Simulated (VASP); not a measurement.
# MnTlCl3 (Pm-3m) in VASP: settings compared, part 2 of 2

VASP 6.6.1. Earlier steps stand in the parts before.

### Step 3. Single point, PBEsol, collinear spin, ferromagnetic start

The input, INCAR:

```
SYSTEM = MnTlCl3
PREC = Accurate ; ENCUT = 520
EDIFF = 1E-7 ; ISMEAR = -1
SIGMA = 0.05 ; LREAL = .FALSE.
LASPH = .TRUE. ; NELM = 150
ALGO = Normal ; ISIF = 2
LWAVE = .FALSE. ; LCHARG = .FALSE.
ISPIN = 2 ; MAGMOM = 5.2 0 0 0 0
LORBIT = 11 ; LMAXMIX = 4
GGA = PS ; NBANDS = 36
```

The input, KPOINTS:

```
Automatic mesh
0
G
  5 5 5
  0 0 0
```

The input, POSCAR:

```
MnTlCl3
1.0
    5.0692730000      0.0000000000      0.0000000000
    0.0000000000      5.0692730000      0.0000000000
    0.0000000000      0.0000000000      5.0692730000
Mn Tl Cl
1 1 3
Direct
    0.5000000000      0.5000000000      0.5000000000
    0.0000000000      0.0000000000      0.0000000000
    0.0000000000      0.5000000000      0.5000000000
    0.5000000000      0.5000000000      0.0000000000
    0.5000000000      0.0000000000      0.5000000000
```

Potentials or basis: VASP PAW PBE potentials, release 64 (Mn_pv, Tl_d, Cl).

The run is started by

```sh
> cat potpaw_PBE.64/Mn_pv/POTCAR potpaw_PBE.64/Tl_d/POTCAR potpaw_PBE.64/Cl/POTCAR > POTCAR
> mpirun -np 1 vasp_std > vasp.out
```

OUTCAR:

```text
SYSTEM = MnTlCl3
   PREC = Accurate
   ENCUT = 520
   EDIFF = 1E-7
   ISMEAR = -1
   LREAL = .FALSE.
   LASPH = .TRUE.
   NELM = 150
   ISIF = 2
   ISPIN = 2
   LORBIT = 11
   GGA = PS

 ion  position               nearest neighbor table
   1  0.500  0.500  0.500-   3 2.53   4 2.53   5 2.53   4 2.53   5 2.53   3 2.53
   2  0.000  0.000  0.000-
   3  0.000  0.500  0.500-   1 2.53   1 2.53
   4  0.500  0.500  0.000-   1 2.53   1 2.53
   5  0.500  0.000  0.500-   1 2.53   1 2.53

  LATTYP: Found a simple cubic cell.
 ALAT       =     5.0692730000

  Lattice vectors:

 A1 = (   5.0692730000,   0.0000000000,   0.0000000000)
 A2 = (   0.0000000000,   5.0692730000,   0.0000000000)
 A3 = (   0.0000000000,   0.0000000000,   5.0692730000)

Analysis of symmetry for initial positions (statically):
=====================================================================
 Subroutine PRICEL returns:
 Original cell was already a primitive cell.

 Routine SETGRP: Setting up the symmetry group for a
[... 951 lines left out ...]
  -------------------------------------------------------------------------------------
  Total       -2.0584842     -2.0584842     -2.0584842     -0.0000000     -0.0000000     -0.0000000
  in kB      -25.3175157    -25.3175157    -25.3175157     -0.0000000     -0.0000000     -0.0000000
  external PRESSURE =     -25.3175157 kB  Pullay stress =       0.0000000 kB

 VOLUME and BASIS-vectors are now :
 -----------------------------------------------------------------------------
  energy-cutoff  :      520.00
  volume of cell :      130.27
      direct lattice vectors                 reciprocal lattice vectors
     5.069273000  0.000000000  0.000000000     0.197266945  0.000000000  0.000000000
     0.000000000  5.069273000  0.000000000     0.000000000  0.197266945  0.000000000
     0.000000000  0.000000000  5.069273000     0.000000000  0.000000000  0.197266945

 POSITION                                       TOTAL-FORCE (eV/Angst)
 -----------------------------------------------------------------------------------
      2.53464      2.53464      2.53464         0.000000      0.000000      0.000000
      0.00000      0.00000      0.00000         0.000000      0.000000      0.000000
      0.00000      2.53464      2.53464         0.000000      0.000000      0.000000
      2.53464      2.53464      0.00000         0.000000      0.000000      0.000000
      2.53464      0.00000      2.53464         0.000000      0.000000      0.000000
 -----------------------------------------------------------------------------------
    total drift:                                0.000000      0.000000     -0.000000

  FREE ENERGIE OF THE ION-ELECTRON SYSTEM (eV)
  ---------------------------------------------------
  free  energy   TOTEN  =       -23.0834503803 eV

  energy  without entropy=      -23.0834498367  energy(sigma->0) =      -23.08345011

 total charge

# of ion       s       p       d       tot
------------------------------------------
    1        0.192   6.149   4.904  11.245
    2        1.310   0.070   9.669  11.049
    3        1.585   3.503   0.000   5.088
    4        1.585   3.503   0.000   5.088
    5        1.585   3.503   0.000   5.088
--------------------------------------------------
tot          6.258  16.728  14.572  37.558

 magnetization (x)

# of ion       s       p       d       tot
------------------------------------------
    1        0.037   0.031   4.395   4.463
    2        0.000   0.001   0.000   0.001
    3        0.007   0.051   0.000   0.059
    4        0.007   0.051   0.000   0.059
    5        0.007   0.051   0.000   0.059
--------------------------------------------------
tot          0.059   0.186   4.395   4.641
```

Run time: 1.8 min. Hardware: 1 thread of AMD EPYC 7R43 (Zen 3), shared host; peak memory 0.28 GiB.

Results:

* Free energy: -23.0835 eV
* Pressure: -2.5 GPa
* Band gap on the k mesh: 1.32 eV, indirect (least direct gap 1.86 eV)
* Net moment: 5.00 μB per cell
* Site moments: Mn +4.46; Tl +0.00; Cl +0.06 μB
* Valence electrons inside the program's atomic spheres: Mn 11.24; Tl 11.05; Cl 5.09

Levels at points of the mesh, in eV from the valence-band top:
Spin up:
| k point | band 23 | band 24 | band 25 | band 26 | band 27 | band 28 | band 29 | band 30 |
| --- | --- | --- | --- | --- | --- | --- | --- | --- |
| (0.00, 0.00, 0.00) | -2.40 | -2.40 | -2.34 | -2.34 | 1.86 | 4.78 | 4.78 | 4.78 |
Spin down:
| k point | band 17 | band 18 | band 19 | band 20 | band 21 | band 22 | band 23 | band 24 | band 25 | band 26 |
| --- | --- | --- | --- | --- | --- | --- | --- | --- | --- | --- |
| (0.00, 0.00, 0.00) | -2.46 | -2.46 | -2.29 | -2.29 | -2.29 | 1.32 | 1.32 | 1.32 | 1.74 | 1.74 |

Caveat: the PAW data sets were made with another functional, which shifts forces and pressure a little; spin-orbit coupling is left out, which moves the levels of the heavy elements; a cell with one magnetic atom can't hold antiferromagnetic order, which such compounds often take. A k mesh can miss the band edges.

### Step 4. Single point, LDA, collinear spin, ferromagnetic start

The input, INCAR:

```
SYSTEM = MnTlCl3
  PREC = Accurate
  ENCUT = 520
  EDIFF = 1E-6
  ISMEAR = -1
  SIGMA = 0.05
  LREAL = .FALSE.
  LASPH = .TRUE.
  NELM = 150
  ALGO = Normal
  ISIF = 2
  LWAVE = .FALSE.
  LCHARG = .FALSE.
  ISPIN = 2
  MAGMOM = 5.2 0 0 0 0
  LORBIT = 11
  LMAXMIX = 4
  GGA = CA
  NBANDS = 36
```

The input, KPOINTS:

```
regular mesh
0
G
  5 5 5
  0 0 0
```

POSCAR is that of step 3.

Potentials or basis: VASP PAW LDA potentials, release 64 (Mn_pv, Tl_d, Cl).

The run is started by

```sh
> cat potpaw_LDA.64/Mn_pv/POTCAR potpaw_LDA.64/Tl_d/POTCAR potpaw_LDA.64/Cl/POTCAR > POTCAR
> mpirun -np 1 vasp_std > vasp.out
```

OUTCAR:

```text
SYSTEM = MnTlCl3
   PREC = Accurate
   ENCUT = 520
   EDIFF = 1E-6
   ISMEAR = -1
   LREAL = .FALSE.
   LASPH = .TRUE.
   NELM = 150
   ISIF = 2
   ISPIN = 2
   LORBIT = 11
   GGA = CA

 ion  position               nearest neighbor table
   1  0.500  0.500  0.500-   3 2.53   4 2.53   5 2.53   4 2.53   5 2.53   3 2.53
   2  0.000  0.000  0.000-
   3  0.000  0.500  0.500-   1 2.53   1 2.53
   4  0.500  0.500  0.000-   1 2.53   1 2.53
   5  0.500  0.000  0.500-   1 2.53   1 2.53

  LATTYP: Found a simple cubic cell.
 ALAT       =     5.0692730000

  Lattice vectors:

[... 973 lines left out ...]
     0.000000000  0.000000000  5.069273000     0.000000000  0.000000000  0.197266945

 POSITION                                       TOTAL-FORCE (eV/Angst)
 -----------------------------------------------------------------------------------
      2.53464      2.53464      2.53464         0.000000      0.000000      0.000000
      0.00000      0.00000      0.00000         0.000000      0.000000      0.000000
      0.00000      2.53464      2.53464         0.000000      0.000000      0.000000
      2.53464      2.53464      0.00000         0.000000      0.000000      0.000000
      2.53464      0.00000      2.53464         0.000000      0.000000      0.000000
 -----------------------------------------------------------------------------------
    total drift:                                0.000000      0.000000     -0.000000

  FREE ENERGIE OF THE ION-ELECTRON SYSTEM (eV)
  ---------------------------------------------------
  free  energy   TOTEN  =       -23.7813878601 eV

  energy  without entropy=      -23.7813632590  energy(sigma->0) =      -23.78137556

 total charge

# of ion       s       p       d       tot
------------------------------------------
    1        0.197   6.149   4.922  11.268
    2        1.309   0.074   9.660  11.043
    3        1.592   3.497   0.000   5.088
    4        1.592   3.497   0.000   5.088
    5        1.592   3.497   0.000   5.088
--------------------------------------------------
tot          6.281  16.714  14.582  37.576

 magnetization (x)

# of ion       s       p       d       tot
------------------------------------------
    1        0.032   0.026   4.358   4.416
    2        0.000   0.002   0.000   0.002
    3        0.007   0.062   0.000   0.070
    4        0.007   0.062   0.000   0.070
    5        0.007   0.062   0.000   0.070
--------------------------------------------------
tot          0.055   0.215   4.358   4.627
```

Wall time 90 s (1 thread of AMD EPYC 7R43 (Zen 3), shared host); peak memory 0.22 GiB.

What came out:

```yaml
Free_energy: -23.7814 eV
Pressure: -4.6 GPa
Band_gap_on_the_k_mesh: 0.90 eV, indirect (least direct gap 1.45 eV)
Net_moment: 5.00 μB per cell
Site_moments: Mn +4.42; Tl +0.00; Cl +0.07 μB
Valence_electrons_inside_the_program's_atomic_spheres: Mn 11.27; Tl 11.04; Cl 5.09
```

Levels at points of the mesh, in eV from the valence-band top:
Spin up:
```tsv
k point	band 23	band 24	band 25	band 26	band 27	band 28	band 29	band 30
(0.00, 0.00, 0.00)	-2.50	-2.50	-2.28	-2.28	1.80	4.55	4.55	4.55
```
Spin down:
```tsv
k point	band 19	band 20	band 21	band 22	band 23	band 24
(0.00, 0.00, 0.00)	-2.37	-2.37	-2.37	0.90	0.90	0.90
```

Caveat: spin-orbit coupling is left out, which moves the levels of the heavy elements; a cell with one magnetic atom can't hold antiferromagnetic order, which such compounds often take.

### Step 5. Overview

```csv
level,potentials or basis,gap on the mesh (eV),pressure (GPa),moment (μB)
BLYP,"VASP PAW PBE potentials, release 64 (Mn_pv, Tl_d, Cl)",1.17,2.0,5.00
PBEsol,"VASP PAW PBE potentials, release 64 (Mn_pv, Tl_d, Cl)",1.32,-2.5,5.00
LDA,"VASP PAW LDA potentials, release 64 (Mn_pv, Tl_d, Cl)",0.90,-4.6,5.00
```

Alike in all rows: task single point; spin collinear, ferromagnetic start; cell as given; k mesh 5 × 5 × 5; cutoff (eV) 520; smearing fermi-dirac 0.05 eV.

Caveats: spin-orbit coupling is left out, which moves the levels of the heavy elements; a cell with one magnetic atom can't hold antiferromagnetic order, which such compounds often take; the PAW data sets were made with another functional, which shifts forces and pressure a little (some runs).

Total energies depend on the potentials used, so only differences within one code and one set of settings carry meaning.
